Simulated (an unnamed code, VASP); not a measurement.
## CmSe2 in two plane-wave programs

Aim: how closely do two programs agree when they are given the same cell, functional and k mesh?

Main program and level: unnamed code; plane waves, with VASP 6.6.1 beside it; single point at PBE.

In doubt: an open 5f shell, unless half filled, can sit in one of many states, so energies may not be the lowest and differences between runs may mislead.

## 1. The starting structure

Symmetry: P4/nmm, No. 129, tetragonal system. Conventional cell: a = 4.096 Å, b = 4.096 Å, c = 8.369 Å, α = 90.00°, β = 90.00°, γ = 90.00°. Nearest to Cm lie 9 Se at 3.01 to 3.05 Å. Nearest to Se lie 5 Cm at 3.01 Å. Se has 4 Se at 2.90 Å and 4 Cm at 3.05 Å nearest. Farther neighbours and most contacts between anions are not listed.

## 2. VASP: single point, PBE

A single point gives forces, pressure and levels at one fixed geometry, so differences don't come from the geometry; what else differs is listed under the comparison.

Lines of VASP's logs that name or quote its potential files are left out.

Contents of INCAR:

```
SYSTEM = CmSe2
PREC = Accurate
ENCUT = 400
EDIFF = 1E-06
NELM = 150
ISMEAR = -1
SIGMA = 0.05
LREAL = .FALSE.
ALGO = Normal
GGA = PE
NBANDS = 40
ISPIN = 2
MAGMOM = 7 7 0 0 0 0
LMAXMIX = 6
AMIX = 0.2
BMIX = 1E-04
AMIX_MAG = 0.8
BMIX_MAG = 1E-04
LORBIT = 11
LWAVE = .FALSE.
LCHARG = .FALSE.
KPAR = 2
ISIF = 2
```

Contents of POSCAR:

```
CmSe2
1.0
    4.0960000000      0.0000000000      0.0000000000
    0.0000000000      4.0960000000      0.0000000000
    0.0000000000      0.0000000000      8.3690000000
Cm Se
2 4
Direct
    0.0000000000      0.5000000000      0.7300000000
    0.5000000000      0.0000000000      0.2700000000
    0.0000000000      0.5000000000      0.3700000000
    0.5000000000      0.0000000000      0.6300000000
    0.5000000000      0.5000000000      0.0000000000
    0.0000000000      0.0000000000      0.0000000000
```

Contents of KPOINTS:

```
Automatic mesh
0
Gamma
7 7 4
0 0 0
```

PAW data sets: Cm and Se (PBE family, release 64).

Command:

```
mpirun -np 2 vasp_std
```

Numbers of over 12 decimals in the logs are rounded to 6 here.

The log of the run:

```text
[banner, memory and clock lines left out]
running    2 mpi-ranks, on    1 nodes
 distrk:  each k-point on    1 cores,    2 groups
 distr:  one band on    1 cores,    1 groups

 POSCAR found type information on POSCAR CmSe
 POSCAR found :  2 types and       6 ions
 LDA part: xc-table for (Slater+PW92), standard interpolation
 POSCAR, INCAR and KPOINTS ok, starting setup
 FFT: planning ... GRIDC
 FFT: planning ... GRID_SOFT
 FFT: planning ... GRID
 WAVECAR not read
 entering main loop
       N       E                     dE             d eps       ncg     rms          rms(c)
DAV:   1     0.475762733451E+03    0.47576E+03   -0.23053E+04  4800   0.148E+03
DAV:   2     0.246871483677E+02   -0.45108E+03   -0.43367E+03  5544   0.362E+02
DAV:   3    -0.648288210237E+02   -0.89516E+02   -0.87263E+02  5448   0.149E+02
DAV:   4    -0.725086882019E+02   -0.76799E+01   -0.76166E+01  7640   0.375E+01
DAV:   5    -0.727417308697E+02   -0.23304E+00   -0.23253E+00  7608   0.596E+00    0.568E+01
DAV:   6    -0.144397549043E+03   -0.71656E+02   -0.93761E+02  7936   0.181E+02    0.139E+02
DAV:   7    -0.742416365496E+02    0.70156E+02   -0.12354E+02  6920   0.497E+01    0.848E+01
DAV:   8    -0.545665440525E+02    0.19675E+02   -0.18726E+02  7296   0.560E+01    0.310E+01
DAV:   9    -0.570599090526E+02   -0.24934E+01   -0.11021E+01  7008   0.162E+01    0.303E+01
DAV:  10    -0.579752553353E+02   -0.91535E+00   -0.14701E+00  7536   0.929E+00    0.215E+01
DAV:  11    -0.577502656473E+02    0.22499E+00   -0.50236E+00  6824   0.197E+01    0.149E+01
DAV:  12    -0.582600149354E+02   -0.50975E+00   -0.13351E+00  7072   0.491E+00    0.138E+01
DAV:  13    -0.585457768063E+02   -0.28576E+00   -0.11904E-01  8064   0.270E+00    0.125E+01
DAV:  14    -0.590280089081E+02   -0.48223E+00   -0.84170E-02  7112   0.217E+00    0.875E+00
[...]
DAV:  23    -0.582493519259E+02    0.14604E-02   -0.14685E-03  6784   0.462E-01    0.735E-01
DAV:  24    -0.582481179335E+02    0.12340E-02   -0.57131E-03  6888   0.856E-01    0.352E-01
DAV:  25    -0.582484165497E+02   -0.29862E-03   -0.11637E-03  6744   0.234E-01    0.952E-02
DAV:  26    -0.582484113420E+02    0.52076E-05   -0.12682E-04  8824   0.708E-02    0.133E-01
DAV:  27    -0.582483836112E+02    0.27731E-04   -0.15138E-04  8008   0.130E-01    0.750E-02
DAV:  28    -0.582483884105E+02   -0.47992E-05   -0.51111E-05  7832   0.388E-02    0.732E-02
DAV:  29    -0.582483916365E+02   -0.32260E-05   -0.12237E-05  6272   0.364E-02    0.502E-02
DAV:  30    -0.582483918989E+02   -0.26243E-06   -0.17452E-06  4616   0.820E-03
   1 F= -.58248392E+02 E0= -.58242381E+02  d E =-.120211E-01  mag=    13.8579
```

Parts of OUTCAR (step 2):

```text
ion  position               nearest neighbor table
   1  0.000  0.500  0.730-   3 3.01   4 3.01   4 3.01   4 3.01   4 3.01   6 3.05   6 3.05   5 3.05
                             5 3.05
   2  0.500  0.000  0.270-   4 3.01   3 3.01   3 3.01   3 3.01   3 3.01   5 3.05   6 3.05   6 3.05
                             5 3.05
   3  0.000  0.500  0.370-   1 3.01   2 3.01   2 3.01   2 3.01   2 3.01
   4  0.500  0.000  0.630-   2 3.01   1 3.01   1 3.01   1 3.01   1 3.01
   5  0.500  0.500  0.000-   1 3.05   2 3.05   2 3.05   1 3.05
   6  0.000  0.000  0.000-   1 3.05   2 3.05   1 3.05   2 3.05

  LATTYP: Found a simple tetragonal cell.
 ALAT       =     4.0960000000
 C/A-ratio  =     2.0432128906

 Subroutine GETGRP returns: Found 16 space group operations
 (whereof  8 operations were pure point group operations)

The static configuration has the point symmetry D_2d.
 The point group associated with its full space group is D_4h.

 Found     30 irreducible k-points:

   k-points           NKPTS =     30   k-points in BZ     NKDIM =     30   number of bands    NBANDS=     40

   dimension x,y,z NGX =    28 NGY =   28 NGZ =   56
   dimension x,y,z NGXF=    56 NGYF=   56 NGZF=  112

   ENCUT  =  400.0 eV  29.40 Ry    5.42 a.u.   6.68  6.68 13.65*2*pi/ulx,y,z

   NELECT =      60.0000    total number of electrons

 k-points in reciprocal lattice and weights: Automatic mesh
   0.00000000  0.00000000  0.00000000       0.005
   0.14285714  0.00000000  0.00000000       0.020
   0.28571429  0.00000000  0.00000000       0.020
   0.42857143  0.00000000  0.00000000       0.020
   0.14285714  0.14285714  0.00000000       0.020
   0.28571429  0.14285714  0.00000000       0.041
   0.42857143  0.14285714  0.00000000       0.041
   0.28571429  0.28571429  0.00000000       0.020
   0.42857143  0.28571429  0.00000000       0.041
[...]
0.42857143  0.28571429  0.50000000       0.041
   0.42857143  0.42857143  0.50000000       0.020

 average (electrostatic) potential at core
       1 -87.2333       2 -87.2333       3 -50.5209       4 -50.5209       5 -51.6229
       6 -51.6229

 E-fermi :   7.3750

 spin component 1
 k-point     1 :       0.0000    0.0000    0.0000
  band No.  band energies     occupation
    ...
     33       5.6248      1.00000
     34       6.7799      0.99999
     35       6.8500      0.99997
     36       6.8500      0.99997
     37       7.2788      0.87269
     38       8.2752      0.00000
     39       8.2752      0.00000
     40       8.8764      0.00000

 k-point     2 :       0.1429    0.0000    0.0000
  band No.  band energies     occupation
    ...
     32       5.3866      1.00000
     33       5.5139      1.00000
     34       6.3550      1.00000
     35       6.3802      1.00000
     36       6.8290      0.99998
     37       7.7454      0.00061
     38       7.7612      0.00044
     39       7.9322      0.00001
     40       9.1888      0.00000

 k-point     3 :       0.2857    0.0000    0.0000
  band No.  band energies     occupation
    ...
     34       5.5961      1.00000
     35       5.9737      1.00000
     36       6.6655      1.00000
     37       6.6694      1.00000
     38       6.6820      1.00000
     39       9.2393      0.00000
     40       9.5127      0.00000

 k-point     4 :       0.4286    0.0000    0.0000
  band No.  band energies     occupation
    ...
     34       5.3473      1.00000
     35       5.6357      1.00000
     36       5.7117      1.00000
     37       5.8241      1.00000
     38       6.1701      1.00000
     39       9.7458      0.00000
     40       9.9796      0.00000

 k-point     5 :       0.1429    0.1429    0.0000
  band No.  band energies     occupation
    ...
     33       5.4827      1.00000
     34       5.5273      1.00000
     35       6.4192      1.00000
     36       6.6557      1.00000
     37       6.7761      0.99999
     38       8.3294      0.00000
     39       8.5392      0.00000
     40       9.4152      0.00000

 k-point     6 :       0.2857    0.1429    0.0000
  band No.  band energies     occupation
    ...
     33       5.3112      1.00000
     34       5.4558      1.00000
     35       5.4561      1.00000
     36       6.2131      1.00000
     37       6.4694      1.00000
     38       8.2015      0.00000
     39       9.3214      0.00000
     40       9.9349      0.00000

  Total        1.2123149      1.2123149      2.1200041      0.0000000     -0.0000000      0.0000000
  in kB       13.8335156     13.8335156     24.1910001      0.0000000     -0.0000000      0.0000000
  external PRESSURE =      17.2860104 kB  Pullay stress =       0.0000000 kB

  energy-cutoff  :      400.00
  volume of cell :      140.41
      direct lattice vectors                 reciprocal lattice vectors
     4.096000000  0.000000000  0.000000000     0.244140625  0.000000000  0.000000000
     0.000000000  4.096000000  0.000000000     0.000000000  0.244140625  0.000000000
     0.000000000  0.000000000  8.369000000     0.000000000  0.000000000  0.119488589

 POSITION                                       TOTAL-FORCE (eV/Angst)
 -----------------------------------------------------------------------------------
      0.00000      2.04800      6.10937         0.000000     -0.000000     -0.313647
      2.04800      0.00000      2.25963         0.000000     -0.000000      0.313647
      0.00000      2.04800      3.09653         0.000000      0.000000     -0.097624
      2.04800      0.00000      5.27247         0.000000     -0.000000      0.097624
      2.04800      2.04800      0.00000         0.000000      0.000000      0.000000
      0.00000      0.00000      0.00000         0.000000     -0.000000      0.000000
 -----------------------------------------------------------------------------------
    total drift:                                0.000000      0.000000      0.000000

  FREE ENERGIE OF THE ION-ELECTRON SYSTEM (eV)
  ---------------------------------------------------
  free  energy   TOTEN  =       -58.2483918989 eV

  energy  without entropy=      -58.2363707535  energy(sigma->0) =      -58.24238133

 total charge
# of ion       s       p       d       f       tot
--------------------------------------------------
    1        2.139   6.273   0.669   7.052  16.133
    2        2.139   6.273   0.669   7.052  16.133
    3        1.442   2.437   0.019   0.000   3.898
    4        1.442   2.437   0.019   0.000   3.898
    5        1.498   2.255   0.045   0.000   3.798
    6        1.498   2.255   0.045   0.000   3.798
--------------------------------------------------
tot         10.158  21.930   1.466  14.104  47.658

 magnetization (x)
# of ion       s       p       d       f       tot
--------------------------------------------------
    1        0.023  -0.108   0.130   6.656   6.701
    2        0.023  -0.108   0.130   6.656   6.701
    3       -0.002  -0.029   0.005   0.000  -0.026
    4       -0.002  -0.029   0.005   0.000  -0.026
    5        0.001  -0.037   0.002   0.000  -0.033
    6        0.001  -0.037   0.002   0.000  -0.033
--------------------------------------------------
tot          0.045  -0.347   0.273  13.312  13.284

[... 6 further parts left out ...]
```

The k-mesh is coarse for a metal. Without U or exact exchange, f electrons of an open shell come out too delocalised.

(Continued in part 2 of 2.)

[Lines on the potential files, build, host, timing and source positions are cut from VASP's logs without a mark.]

[Logs are printed without paths, hosts, clocks, repeated set-up lines and the standing remarks that a program may print on its own settings, such as how far it seeks lower states.]

[Hosts, paths, dates, database ids (printed as entryN), source tags and the programs' standing remarks are cut or masked in the printed files.]
